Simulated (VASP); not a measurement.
Here is a VASP 6.6.1 calculation.

INCAR

```
SYSTEM = GdPd3
PREC = Accurate ; ENCUT = 520
EDIFF = 1E-7 ; ISMEAR = -1
SIGMA = 0.05 ; LREAL = .FALSE.
LASPH = .TRUE. ; NELM = 100
ALGO = Normal ; ISIF = 2
LWAVE = .FALSE. ; LCHARG = .FALSE.
ISPIN = 2 ; MAGMOM = 7 0 0 0
LORBIT = 11 ; LMAXMIX = 6
LDAU = .TRUE. ; LDAUTYPE = 2
LDAUL = 3 -1 ; LDAUU = 6 0
LDAUJ = 0 0 ; LDAUPRINT = 1
GGA = PS ; LEFG = .TRUE.
```

File KPOINTS:

```
Automatic mesh
0
G
  3 3 3
  0 0 0
```

File POSCAR:

```
GdPd3
1.0
    4.0800000000      0.0000000000      0.0000000000
    0.0000000000      4.0800000000      0.0000000000
    0.0000000000      0.0000000000      4.0800000000
Gd Pd
1 3
Direct
    0.0000000000      0.0000000000      0.0000000000
    0.0000000000      0.5000000000      0.5000000000
    0.5000000000      0.0000000000      0.5000000000
    0.5000000000      0.5000000000      0.0000000000
```

Potentials or basis: VASP PAW PBE potentials, release 64 (Gd, Pd).

Run with:

```console
$ cat potpaw_PBE.64/Gd/POTCAR potpaw_PBE.64/Pd/POTCAR > POTCAR
$ mpirun -np 1 vasp_std > vasp.out
```

(1) Predict the band gap on the k mesh.

(2) Estimate the pressure.

(3) Predict the site moments.

(4) What does it give for the net moment?

Answers

(1) none (metal or under the smearing width).

(2) 0.3 GPa.

(3) Gd +6.89; Pd -0.04 μB.

(4) 6.99 μB per cell.

Caveat: the k mesh is coarse (spacing up to 0.51 Å⁻¹), so the values aren't converged; the PAW data sets were made with another functional, which shifts forces and pressure a little; spin-orbit coupling is left out, which moves the levels of the heavy elements.

The VASP run behind this (4 atoms in its input) took 35 s of wall time on one MPI rank of Intel Xeon Platinum 8375C (Ice Lake). The host was shared with other jobs, which can slow a run.
